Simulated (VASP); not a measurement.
# Nb (Fm-3m) in VASP: settings compared, part 2 of 2

VASP 6.6.1. The steps go on from the part before.

## (4) Phonons, LDA

This run uses another cell than the first one, of 18.92 Å³/atom, 0.985 times its volume.

Input file INCAR:

```
SYSTEM = Nb
PREC = Accurate
ENCUT = 520
EDIFF = 1E-8
ISMEAR = -1
SIGMA = 0.05
LREAL = .False.
LASPH = .True.
NELM = 80
ALGO = Fast
ISIF = 2
LWAVE = .False.
LCHARG = .True.
NBANDS = 12
IBRION = 8
NSW = 1
```

Input file KPOINTS:

```
regular mesh
0
Gamma
  8 8 8
  0 0 0
```

Input file POSCAR:

```
Nb
1.0
    0.0000000000      2.1150000000      2.1150000000
    2.1150000000      0.0000000000      2.1150000000
    2.1150000000      2.1150000000      0.0000000000
Nb
1
Direct
    0.0000000000      0.0000000000      0.0000000000
```

Potentials or basis: VASP PAW LDA potentials, release 64 (Nb_sv).

The run is started by

```
$ cat potpaw_LDA.64/Nb_sv/POTCAR > POTCAR
$ mpirun -np 1 vasp_std > vasp.out
```

OUTCAR:

```text
SYSTEM = Nb
   PREC = Accurate
   ENCUT = 520
   EDIFF = 1E-8
   ISMEAR = -1
   LREAL = .False.
   LASPH = .True.
   NELM = 80
   ISIF = 2
   IBRION = 8
   NSW = 1

 ion  position               nearest neighbor table
   1  0.000  0.000  0.000-

  LATTYP: Found a face centered cubic cell.
 ALAT       =     4.2300000000

  Lattice vectors:

 A1 = (   0.0000000000,   2.1150000000,   2.1150000000)
 A2 = (   2.1150000000,   0.0000000000,   2.1150000000)
 A3 = (   2.1150000000,   2.1150000000,   0.0000000000)

Analysis of symmetry for initial positions (statically):
=====================================================================
 Subroutine PRICEL returns:
 Original cell was already a primitive cell.

 Routine SETGRP: Setting up the symmetry group for a
 face centered cubic supercell.

 Subroutine GETGRP returns: Found 48 space group operations
[... 574 lines left out ...]
  ---------------------------------------------------
  free energy    TOTEN  =        -0.41494778 eV

  energy without entropy =       -0.41494778

------------------------ aborting loop because EDIFF is reached ----------------------------------------

 INTERNAL STRAIN TENSOR  FOR ION    1  DIRECTION 1   (eV/Angst):
 -----------------------------------------------------------------------------
     0.01309  0.00000  0.00000
    -0.00000  0.01880 -0.00000
     0.00000 -0.00000  0.01880

 INTERNAL STRAIN TENSOR FOR ION    1 for displacements in x,y,z  (eV/Angst):
          X           Y           Z          XY          YZ          ZX
  --------------------------------------------------------------------------------
  x     0.00000     0.00000     0.00000     0.00000     0.00000     0.00000
  y     0.00000     0.00000     0.00000     0.00000     0.00000     0.00000
  z     0.00000     0.00000     0.00000     0.00000     0.00000     0.00000

 SECOND DERIVATIVES (NOT SYMMETRIZED)
 ------------------------------------
               1X          1Y          1Z
  1X    -0.075603    0.000000    0.000000
  1Y     0.000000   -0.075603    0.000000
  1Z     0.000000    0.000000   -0.075603

 Eigenvectors and eigenvalues of the dynamical matrix
 ----------------------------------------------------

   1 f  =    0.445952 THz     2.802000 2PiTHz   14.875364 cm-1     1.844309 meV
             X         Y         Z           dx          dy          dz
      0.000000  0.000000  0.000000     1.000000    0.000000    0.000000

   2 f  =    0.445952 THz     2.802000 2PiTHz   14.875364 cm-1     1.844309 meV
             X         Y         Z           dx          dy          dz
      0.000000  0.000000  0.000000     0.000000    1.000000    0.000000

   3 f  =    0.445952 THz     2.802000 2PiTHz   14.875364 cm-1     1.844309 meV
             X         Y         Z           dx          dy          dz
      0.000000  0.000000  0.000000     0.000000    0.000000    1.000000

--------------------------------------------------------------------------------------------------------

 ELASTIC MODULI CONTR FROM IONIC RELAXATION (kBar)
 Direction    XX          YY          ZZ          XY          YZ          ZX
 --------------------------------------------------------------------------------
 XX           0.0000      0.0000      0.0000      0.0000      0.0000      0.0000
 YY           0.0000      0.0000      0.0000      0.0000      0.0000      0.0000
 ZZ           0.0000      0.0000      0.0000      0.0000      0.0000      0.0000
 XY           0.0000      0.0000      0.0000      0.0000      0.0000      0.0000
 YZ           0.0000      0.0000      0.0000      0.0000      0.0000      0.0000
 ZX           0.0000      0.0000      0.0000      0.0000      0.0000      0.0000
 --------------------------------------------------------------------------------
```

stdout:

```text
POSCAR found type information on POSCAR Nb
 POSCAR found :  1 types and       1 ions
 scaLAPACK will be used
 LDA part: xc-table for (Slater(with rela. corr.)+CA(PZ))
 , standard interpolation
 POSCAR, INCAR and KPOINTS ok, starting setup
 FFT: planning ... GRIDC
 FFT: planning ... GRID_SOFT
 FFT: planning ... GRID
 WAVECAR not read
 entering main loop
WARNING in EDDRMM: call to ZHEGV failed, returncode =   8  4      5
 num prob RMM:  25    -0.108456338545E+02   -0.22954E-06   -0.23319E-06   673   0.607E-03    0.640E-04
 num prob RMM:  28    -0.108456342136E+02   -0.80026E-07   -0.77185E-07   583   0.315E-03    0.221E-04
 num prob RMM:  29    -0.108456342612E+02   -0.47687E-07   -0.45613E-07   571   0.263E-03    0.183E-04
 num prob  num prob RMM:  30    -0.108456342980E+02   -0.36755E-07   -0.35247E-07   556   0.214E-03    0.270E-04
 num prob RMM:  31    -0.108456343198E+02   -0.21776E-07   -0.21010E-07   551   0.168E-03    0.371E-04
 num prob  num prob RMM:  32    -0.108456343378E+02   -0.17988E-07   -0.16390E-07   535   0.135E-03    0.437E-04
 num prob  num prob RMM:  33    -0.108456343488E+02   -0.11072E-07   -0.97400E-08   506   0.110E-03    0.511E-04
 num prob RMM:  34    -0.108456343573E+02   -0.84708E-08   -0.76877E-08   488   0.894E-04
 Linear response reoptimize wavefunctions to high precision
 Linear response DOF=           1
 Linear response progress:
 first order change of Fermi-energy  -0.22524E-03
 force on displaced ion       1 direction 1 :  -0.076   0.000   0.000
 Linear response finished
```

Wall time 16 s (1 thread of Intel Xeon 6975P-C (Granite Rapids), shared host); peak memory 0.15 GiB.

## (5) The runs side by side

| task | level | potentials or basis | spin | U | cell | cutoff (eV) | smearing | pressure (GPa) | moment (μB) |
| --- | --- | --- | --- | --- | --- | --- | --- | --- | --- |
| single point | PBE+D3(BJ)+U | VASP PAW PBE potentials, release 64 (Nb_sv) | non-collinear, zero start, SOC | Nb d U = 8.0 eV | Fm-3m, 19.2 Å³/atom | 520 | gaussian 0.05 eV | 11.3 | 0.00 |
| relaxation of cell and atoms | PBE+D3(BJ)+U | VASP PAW PBE potentials, release 64 (Nb_sv) | non-collinear, zero start, SOC | Nb d U = 8.0 eV | relaxed | 600 | gaussian 0.05 eV | -0.1 | 0.00 |
| phonons | LDA | VASP PAW LDA potentials, release 64 (Nb_sv) | off | - | Fm-3m, 18.92 Å³/atom | 520 | fermi-dirac 0.05 eV | - | - |

Alike in all rows: k mesh 8 × 8 × 8.

Caveats: the U is typed as a test and isn't derived for this compound (some runs).

Total energies depend on the potentials used, so only differences within one code and one set of settings carry meaning.
